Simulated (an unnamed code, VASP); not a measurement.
Given: the input of a run of the unnamed code on MgGeP2.

Contents of input.yaml:

```yaml
crystal:
  lattice:
    - [-2.8508453509, 2.8508453509, 5.3120331278]
    - [2.8508453509, -2.8508453509, 5.3120331278]
    - [2.9084381863, 2.9084381863, -5.3120331278]
  atoms:
    - { symbol: Ge, position: [0.75, 0.25, 0.5] }
    - { symbol: Ge, position: [0.0, 0.0, 0.0] }
    - { symbol: P, position: [0.65543686, 0.125, 0.03043686] }
    - { symbol: P, position: [0.09456314, 0.625, 0.96956314] }
    - { symbol: P, position: [0.375, 0.34456314, 0.46956314] }
    - { symbol: P, position: [0.875, 0.90543686, 0.53043686] }
    - { symbol: Mg, position: [0.25, 0.75, 0.5] }
    - { symbol: Mg, position: [0.5, 0.5, 0.0] }
hamiltonian:
  xc: pbe
  pseudopotentials: { kind: paw }
kpoints:
  mp_grid: { grid: [5, 5, 5] }
scf:
  occupations: { method: fermi_dirac, width: 0.05 }
output:
  forces: true
  stress: true
  eigenvalues: true
relax:
  f_tol: 0.01
  max_steps: 40
```

Potentials or basis: unnamed-code PAW.

Run with:

```sh
$ dft run input.yaml --threads 4 --pin off --max-ram 11264MiB --backend cpu --events-out ev --progress --plain --runs-dir out
```

Q: Set up the same calculation for VASP 6.6.1. Potentials there: VASP PAW PBE potentials, release 64 (Ge_d, P, Mg).

A: As run (the cutoff follows the program's own potentials):

INCAR

```
ALGO = Fast
EDIFF = 1E-7
EDIFFG = -0.01
ENCUT = 520
GGA = PE
IBRION = 2
ISIF = 2
ISMEAR = -1
LASPH = True
LCHARG = False
LREAL = False
LWAVE = False
NELM = 80
NSW = 60
PREC = Accurate
SIGMA = 0.05
```

Contents of KPOINTS:

```
k-points
0
Gamma
  5 5 5
```

Contents of POSCAR:

```
MgGeP2
1.0
   -2.8508453509      2.8508453509      5.3120331278
    2.8508453509     -2.8508453509      5.3120331278
    2.9084381863      2.9084381863     -5.3120331278
Ge P Mg
2 4 2
Direct
    0.7500000000      0.2500000000      0.5000000000
    0.0000000000      0.0000000000      0.0000000000
    0.6554368600      0.1250000000      0.0304368600
    0.0945631400      0.6250000000      0.9695631400
    0.3750000000      0.3445631400      0.4695631400
    0.8750000000      0.9054368600      0.5304368600
    0.2500000000      0.7500000000      0.5000000000
    0.5000000000      0.5000000000      0.0000000000
```

Potentials or basis: VASP PAW PBE potentials, release 64 (Ge_d, P, Mg).

The run is started by

```bash
$ cat potpaw_PBE.64/Ge_d/POTCAR potpaw_PBE.64/P/POTCAR potpaw_PBE.64/Mg/POTCAR > POTCAR
$ mpirun -np 1 vasp_std > vasp.out
```

Both were run:

|  | VASP | unnamed code | unnamed code less VASP |
| --- | --- | --- | --- |
| gap on the k mesh at the Fermi level, each at its own relaxed structure (eV) | 1.45 | 1.45 | 0.000 |
| energy change over the relaxation (meV/atom) | -2 | -2 | -0.1 |

The two sets of potentials don't hold the same shells in valence.

Caveats: an odd mesh through Γ misses points on the zone boundary, where band edges often lie (VASP); odd divisions of the mesh miss points on the zone boundary, where band edges often lie, so the gap on the mesh can be too wide (unnamed code).

How long it took:

|  | unnamed code | VASP |
| --- | --- | --- |
| wall time | 17 s | not given |
| run on | 4 threads | 1 core |
| processor | Arm Neoverse V2 | Intel Xeon Platinum 8375C (Ice Lake) |
| launch command | `dft run input.yaml --threads 4 --pin off --max-ram 11264MiB --backend cpu --events-out ev --progress --plain --runs-dir out` | `mpirun -np 1 vasp_std > vasp.out` |

Each time is that of a single run on a shared host, so it is rough. The unnamed code's time covers its whole relaxation, of 4 steps. The unnamed code was a development build. These times show the scale of the cost.
